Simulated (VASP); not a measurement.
**What goes wrong when TePt is relaxed with a bad input**

Aim: see how common mistakes in a VASP relaxation show up, on TePt. The starting structure is a measured crystal structure from the Crystallography Open Database. The first relaxation on each setting starts from this cell expanded by 3 % in volume.

Method: Kohn-Sham DFT with plane waves and PAW; PBEsol, in VASP 6.6.1.

The database entry behind the starting cell differs from later determinations by our own check (c about 0.8 % long), so it need not match the best structure at ambient conditions.

### Step 1. The starting structure

Symmetry: R-3m, No. 166, trigonal system. The conventional cell has a = 3.963 Å, b = 3.963 Å, c = 19.980 Å, α = 90.00°, β = 90.00°, γ = 120.00°. Pt has 3 Te at 2.60 Å and 3 Pt at 2.72 Å nearest. Nearest to Te lie 3 Pt at 2.60 Å. Farther neighbours and most contacts between anions are not listed.

### Step 2. Reference relaxation

This run starts from the cell of an earlier relaxation, which isn't shown; the restart sets up the plane waves anew.

INCAR reads:

```
SYSTEM = TePt
PREC = Accurate
ENCUT = 450
EDIFF = 1E-06
NELM = 100
ISMEAR = 1
SIGMA = 0.15
LREAL = .FALSE.
ALGO = Normal
GGA = PS
NBANDS = 22
LASPH = .TRUE.
LORBIT = 11
LWAVE = .FALSE.
LCHARG = .FALSE.
KPAR = 8
IBRION = 2
NSW = 50
ISIF = 3
EDIFFG = -0.006
```

POSCAR reads:

```
TePt
1.0
   -3.9637521621      0.0000000000      0.0000000000
    1.9818760811     -3.4327100667      0.0000000000
    1.9818760811      1.1442366889      6.6031279396
Pt Te
2 2
Direct
    0.2603511904      0.6301755952      0.8905267856
    0.7396488096      0.3698244048      0.1094732144
    0.8030509995      0.9015254997      0.7045764992
    0.1969490005      0.0984745003      0.2954235008
```

KPOINTS reads:

```
Automatic mesh
0
Gamma
12 12 12
0 0 0
```

Potentials, in the order of the species: Pt and Te (PBE family, release 64).

The run is started by

```bash
$ mpirun -np 8 vasp_std
```

What it wrote:

```text
[banner, memory and clock lines left out]
running    8 mpi-ranks, on    1 nodes
 distrk:  each k-point on    1 cores,    8 groups
 distr:  one band on    1 cores,    1 groups

 POSCAR found type information on POSCAR PtTe
 POSCAR found :  2 types and       4 ions
|                                                                             |
|           W    W    AA    RRRRR   N    N  II  N    N   GGGG   !!!           |
|           W    W   A  A   R    R  NN   N  II  NN   N  G    G  !!!           |
|           W    W  A    A  R    R  N N  N  II  N N  N  G       !!!           |
|           W WW W  AAAAAA  RRRRR   N  N N  II  N  N N  G  GGG   !            |
|           WW  WW  A    A  R   R   N   NN  II  N   NN  G    G                |
|           W    W  A    A  R    R  N    N  II  N    N   GGGG   !!!           |
|                                                                             |
|     For optimal performance we recommend to set                             |
|       NCORE = 2 up to number-of-cores-per-socket                            |
|     NCORE specifies how many cores store one orbital (NPAR=cpu/NCORE).      |
|     This setting can greatly improve the performance of VASP for DFT.       |
|     The default, NCORE=1 might be grossly inefficient on modern             |
|     multi-core architectures or massively parallel machines. Do your        |
|     Unfortunately you need to use the default for GW and RPA                |
|     calculations (for HF NCORE is supported but not extensively tested      |
|     yet).                                                                   |
|                                                                             |

|                                                                             |
|               ----> ADVICE to this user running VASP <----                  |
|                                                                             |
|     You enforced a specific xc type in the INCAR file but a different       |
|     [... a line on the potential file left out ...]
|     I HOPE YOU KNOW WHAT YOU ARE DOING!                                     |
|                                                                             |

 LDA part: xc-table for (Slater+PW92), standard interpolation
 POSCAR, INCAR and KPOINTS ok, starting setup
 FFT: planning ... GRIDC
 FFT: planning ... GRID_SOFT
 FFT: planning ... GRID
 WAVECAR not read
 entering main loop
       N       E                     dE             d eps       ncg     rms          rms(c)
DAV:   1     0.152674571361E+03    0.15267E+03   -0.12982E+04  8316   0.115E+03
DAV:   2    -0.160386973109E+02   -0.16871E+03   -0.15712E+03  9978   0.226E+02
DAV:   3    -0.230169943485E+02   -0.69783E+01   -0.68217E+01  9984   0.457E+01
DAV:   4    -0.231194908749E+02   -0.10250E+00   -0.10242E+00 10122   0.615E+00
DAV:   5    -0.231211895500E+02   -0.16987E-02   -0.16985E-02 10094   0.751E-01    0.166E+01
DAV:   6    -0.225237363393E+02    0.59745E+00   -0.19495E+00  9126   0.115E+01    0.941E+00
DAV:   7    -0.224043691838E+02    0.11937E+00   -0.39994E-01  8532   0.556E+00    0.315E+00
DAV:   8    -0.223608646408E+02    0.43505E-01   -0.12991E-01  9012   0.307E+00    0.115E+00
DAV:   9    -0.223602619149E+02    0.60273E-03   -0.13030E-02  9672   0.708E-01    0.458E-01
DAV:  10    -0.223596761506E+02    0.58576E-03   -0.33250E-03  9408   0.398E-01    0.102E-01
DAV:  11    -0.223596414376E+02    0.34713E-04   -0.17929E-04  9604   0.825E-02    0.471E-02
DAV:  12    -0.223596413292E+02    0.10843E-06   -0.17458E-05  9876   0.294E-02    0.373E-02
DAV:  13    -0.223596403052E+02    0.10239E-05   -0.23845E-06  6876   0.123E-02    0.127E-02
DAV:  14    -0.223596398817E+02    0.42358E-06   -0.12254E-06  5058   0.714E-03
   1 F= -.22359640E+02 E0= -.22360385E+02  d E =-.223596E+02
[...]
2 F= -.22359642E+02 E0= -.22360386E+02  d E =-.220001E-05
[...]
3 F= -.22359643E+02 E0= -.22360387E+02  d E =-.314459E-05
 curvature:  -0.36 expect dE=-0.585E-05 dE for cont linesearch -0.249E-06
 ZBRENT: interpolating
 opt :   0.5863  next Energy=   -22.359643 (dE=-0.335E-05)
 bond charge predicted
       N       E                     dE             d eps       ncg     rms          rms(c)
DAV:   1    -0.223596442982E+02   -0.72349E-06   -0.36297E-05  8652   0.391E-02    0.742E-03
DAV:   2    -0.223596432408E+02    0.10574E-05   -0.53493E-06  8832   0.212E-02    0.461E-03
DAV:   3    -0.223596431178E+02    0.12307E-06   -0.39370E-07  4374   0.563E-03
   4 F= -.22359643E+02 E0= -.22360387E+02  d E =-.323612E-05
 curvature:  -0.29 expect dE=-0.273E-05 dE for cont linesearch -0.550E-08
 trial: gam= 0.68308 g(F)=  0.128E-05 g(S)=  0.804E-05 ort = 0.492E-06 (trialstep = 0.740E+00)
 search vector abs. value=  0.160E-04
 reached required accuracy - stopping structural energy minimisation
```

The job ended after 82 s (8 MPI ranks of Intel Xeon Platinum 8259CL at 2.50GHz (Skylake/Cascade Lake), shared host; peak memory 3.4 GiB).

Lines that name or quote the potential files are left out of all logs, and their timing lines are given in words.

OUTCAR, selected parts (step 2):

```text
ion  position               nearest neighbor table
   1  0.260  0.630  0.891-   3 2.60   3 2.60   3 2.60   2 2.71   2 2.71   2 2.71   4 3.52   4 3.52
                             4 3.52
   2  0.740  0.370  0.109-   4 2.60   4 2.60   4 2.60   1 2.71   1 2.71   1 2.71   3 3.52   3 3.52
                             3 3.52
   3  0.803  0.902  0.705-   1 2.60   1 2.60   1 2.60   2 3.52   2 3.52   2 3.52   4 3.54   4 3.54
                             4 3.54
   4  0.197  0.098  0.295-   2 2.60   2 2.60   2 2.60   1 3.52   1 3.52   1 3.52   3 3.54   3 3.54
                             3 3.54

  LATTYP: Found a trigonal (rhomboedric) cell.
 ALAT       =     6.9884482532
 COS(alpha) =     0.8391498461

 Subroutine GETGRP returns: Found 12 space group operations
 (whereof 12 operations were pure point group operations)

The static configuration has the point symmetry D_3d.

 Found    189 irreducible k-points:

   k-points           NKPTS =    189   k-points in BZ     NKDIM =    189   number of bands    NBANDS=     22

   dimension x,y,z NGX =    28 NGY =   28 NGZ =   48
   dimension x,y,z NGXF=    56 NGYF=   56 NGZF=   96

   ENCUT  =  450.0 eV  33.07 Ry    5.75 a.u.   6.86  6.86 12.09*2*pi/ulx,y,z

   NELECT =      32.0000    total number of electrons

 k-points in reciprocal lattice and weights: Automatic mesh
   0.00000000  0.00000000  0.00000000       0.001
   0.08333333  0.00000000  0.00000000       0.003
   0.16666667  0.00000000 -0.00000000       0.003
   0.25000000  0.00000000  0.00000000       0.003
   0.33333333  0.00000000  0.00000000       0.003
   0.41666667  0.00000000  0.00000000       0.003
   0.50000000  0.00000000  0.00000000       0.002
   0.00000000  0.08333333  0.00000000       0.003
   0.08333333  0.08333333  0.00000000       0.007
[...]
0.08333333  0.08333333  0.41666667       0.003
   0.00000000  0.00000000  0.50000000       0.001

 average (electrostatic) potential at core
       1 -65.4379       2 -65.4379       3 -86.3815       4 -86.3815

 E-fermi :   8.3744

 k-point     1 :       0.0000    0.0000    0.0000
  band No.  band energies     occupation
    ...
      9       5.3475      2.00000
     10       5.3475      2.00000
     11       6.4753      2.00000
     12       6.4753      2.00000
     13       6.6792      2.00000
     14       9.0234     -0.00000
     15       9.0234     -0.00000
     16       9.3050     -0.00000
     17       9.6420     -0.00000
     18      11.2688     -0.00000
    ...

 k-point     2 :       0.0833    0.0000    0.0000
  band No.  band energies     occupation
    ...
     10       5.2135      2.00000
     11       6.4658      2.00000
     12       6.4893      2.00000
     13       6.7280      2.00000
     14       8.0879      2.02115
     15       9.1240     -0.00000
     16       9.6547     -0.00000
     17      10.1257     -0.00000
     18      10.8590     -0.00000
     19      10.8705     -0.00000
    ...

 k-point     3 :       0.1667    0.0000   -0.0000
  band No.  band energies     occupation
    ...
     10       4.9266      2.00000
     11       6.4142      2.00000
     12       6.4506      2.00000
     13       6.7036      2.00000
     14       6.9602      2.00000
     15       9.2925     -0.00000
     16       9.6305     -0.00000
     17      10.1073     -0.00000
     18      10.1259     -0.00000
     19      10.8649     -0.00000
    ...

  Total       -0.0182485     -0.0182485      0.0008812      0.0000000      0.0000000      0.0000000
  in kB       -0.3253441     -0.3253441      0.0157101      0.0000000      0.0000000      0.0000000
  external PRESSURE =      -0.2116594 kB  Pullay stress =       0.0000000 kB

  energy-cutoff  :      450.00
  volume of cell :       89.87
      direct lattice vectors                 reciprocal lattice vectors
    -3.963854638  0.000000000 -0.000000000    -0.252279685 -0.145653744  0.100944006
     1.981927319 -3.432798814  0.000000000    -0.000000000 -0.291307488  0.050472003
     1.981927319  1.144266271  6.604321461    -0.000000000 -0.000000000  0.151416009

 POSITION                                       TOTAL-FORCE (eV/Angst)
 -----------------------------------------------------------------------------------
      1.98193     -1.14427      5.88148         0.000000      0.000000      0.003623
     -1.98193     -1.14427      0.72284        -0.000000     -0.000000     -0.003623
     -0.00000     -2.28853      4.65313         0.000000      0.000000      0.000304
      0.00000     -0.00000      1.95119        -0.000000     -0.000000     -0.000304
 -----------------------------------------------------------------------------------
    total drift:                               -0.000000      0.000000      0.000000

  FREE ENERGIE OF THE ION-ELECTRON SYSTEM (eV)
  ---------------------------------------------------
  free  energy   TOTEN  =       -22.3596431178 eV

  energy  without entropy=      -22.3618760654  energy(sigma->0) =      -22.36038743

 reached required accuracy - stopping structural energy minimisation

 total charge
# of ion       s       p       d       tot
------------------------------------------
    1        0.684   0.595   8.137   9.417
    2        0.684   0.595   8.137   9.417
    3        1.393   1.844   0.090   3.326
    4        1.393   1.844   0.090   3.326
--------------------------------------------------
tot          4.154   4.878  16.454  25.486

[... 3 further parts left out ...]
```

The PAW data sets were made with PBE, which is usual practice but a small mismatch for other functionals. The run keeps the 12 symmetry operations of its start, so it cannot find a distortion of lower symmetry.

The reference relaxation ends at 22.466 Å³ an atom.

### Step 3. Relaxation with low precision and a small cutoff

A slip made on purpose: low precision and a small cutoff. Against step 2 the input has PREC = Low and ENCUT = 180 (also changed: NELM).

INCAR: that of step 2 with these lines changed.

```diff
@@ -1,6 +1,6 @@
 SYSTEM = TePt
-PREC = Accurate
-ENCUT = 450
+PREC = Low
+ENCUT = 180
 EDIFF = 1E-06
-NELM = 100
+NELM = 60
 ISMEAR = 1
```

POSCAR reads:

```
TePt
1.0
   -4.0022401757      0.0000000000      0.0000000000
    2.0011200879     -3.4660416642      0.0000000000
    2.0011200879      1.1553472214      6.7259448828
Pt Te
2 2
Direct
    0.2600000000      0.6300000000      0.8900000000
    0.7400000000      0.3700000000      0.1100000000
    0.8040000000      0.9020000000      0.7060000000
    0.1960000000      0.0980000000      0.2940000000
```

KPOINTS is that of step 2.

The run is started by

```bash
$ mpirun -np 8 vasp_std
```

What it wrote:

```text
[banner, memory and clock lines left out]
running    8 mpi-ranks, on    1 nodes
[...]
[... a notice as in an earlier step ...]

 [... a notice as in an earlier step ...]

 LDA part: xc-table for (Slater+PW92), standard interpolation
 POSCAR, INCAR and KPOINTS ok, starting setup
[...]
entering main loop
       N       E                     dE             d eps       ncg     rms          rms(c)
DAV:   1     0.714629422173E+02    0.71463E+02   -0.74344E+03  8684   0.535E+02
DAV:   2    -0.202246173180E+02   -0.91688E+02   -0.85454E+02 10550   0.144E+02
DAV:   3    -0.232333622719E+02   -0.30087E+01   -0.29784E+01  9972   0.266E+01
DAV:   4    -0.232661400400E+02   -0.32778E-01   -0.32762E-01  9268   0.301E+00
[...]
DAV:  12    -0.221368777883E+02    0.51711E-05   -0.16586E-05  9870   0.267E-02    0.498E-02
DAV:  13    -0.221368762519E+02    0.15363E-05   -0.52351E-06  9348   0.150E-02    0.129E-02
DAV:  14    -0.221368756020E+02    0.64990E-06   -0.85371E-07  5046   0.674E-03
[...]
6 F= -.23120774E+02 E0= -.23121308E+02  d E =-.101832E+00
   7 F= -.23139665E+02 E0= -.23139827E+02  d E =-.120723E+00
   8 F= -.23168456E+02 E0= -.23168189E+02  d E =-.287910E-01
   9 F= -.23172117E+02 E0= -.23171720E+02  d E =-.324520E-01
  10 F= -.23172921E+02 E0= -.23172396E+02  d E =-.803735E-03
  11 F= -.23179178E+02 E0= -.23178693E+02  d E =-.706108E-02
  12 F= -.23180175E+02 E0= -.23179703E+02  d E =-.996877E-03
  13 F= -.23180491E+02 E0= -.23180048E+02  d E =-.131235E-02
  14 F= -.23180518E+02 E0= -.23180068E+02  d E =-.133919E-02
  15 F= -.23180530E+02 E0= -.23180078E+02  d E =-.123010E-04
  16 F= -.23180568E+02 E0= -.23180117E+02  d E =-.502123E-04
  17 F= -.23180625E+02 E0= -.23180176E+02  d E =-.570022E-04
  18 F= -.23180652E+02 E0= -.23180207E+02  d E =-.838278E-04
  19 F= -.23180655E+02 E0= -.23180212E+02  d E =-.329392E-05
  20 F= -.23180661E+02 E0= -.23180218E+02  d E =-.984021E-05
  21 F= -.23180662E+02 E0= -.23180218E+02  d E =-.100867E-04
  22 F= -.23180662E+02 E0= -.23180218E+02  d E =-.101988E-04
  23 F= -.23180677E+02 E0= -.23180238E+02  d E =-.150801E-04
 trial-energy change:   -0.000015  1 .order   -0.000014   -0.000020   -0.000008
 step:   1.0246(harm=  1.0246)  dis= 0.00094  next Energy=   -23.180679 (dE=-0.171E-04)
 reached required accuracy - stopping structural energy minimisation
```

Run time: 89 s. Hardware: 8 MPI ranks; peak memory 1.4 GiB.

From OUTCAR (step 3):

```text
  Total        0.0075578      0.0075578     -0.0157895     -0.0000000      0.0000000     -0.0000000
  in kB        0.1496319      0.1496319     -0.3126073     -0.0000000      0.0000000     -0.0000000
  external PRESSURE =      -0.0044479 kB  Pullay stress =       0.0000000 kB

 POSITION                                       TOTAL-FORCE (eV/Angst)
 -----------------------------------------------------------------------------------
      1.92151     -1.10938      5.60545        -0.000000     -0.000000     -0.005071
     -1.92151     -1.10938      0.72167         0.000000     -0.000000      0.005071
      0.00000     -2.21877      4.34197         0.000000     -0.000000      0.001784
      0.00000      0.00000      1.98514        -0.000000      0.000000     -0.001784
 -----------------------------------------------------------------------------------
    total drift:                                0.000000     -0.000000     -0.000000

  FREE ENERGIE OF THE ION-ELECTRON SYSTEM (eV)
  ---------------------------------------------------
  free  energy   TOTEN  =       -23.1806768719 eV

  energy  without entropy=      -23.1793611373  energy(sigma->0) =      -23.18023829

[... 2 parts as in an earlier step ...]

[... 2 further parts left out ...]
[key lines of the parts left out:]
E-fermi :   9.9612
```

Logs of long relaxations may skip ionic steps without a mark.

With low precision and a small cutoff the cell ends at 20.231 Å³ an atom, -9.95 % from the reference.

[end of part 1 of 2]

[Lines on the potential files, build, host, timing and source positions are cut from VASP's logs without a mark.]

[Logs are printed without paths, hosts, clocks, repeated set-up lines and the standing remarks that a program may print on its own settings, such as how far it seeks lower states.]

[Hosts, paths, dates, database ids (printed as entryN), source tags and the programs' standing remarks are cut or masked in the printed files.]
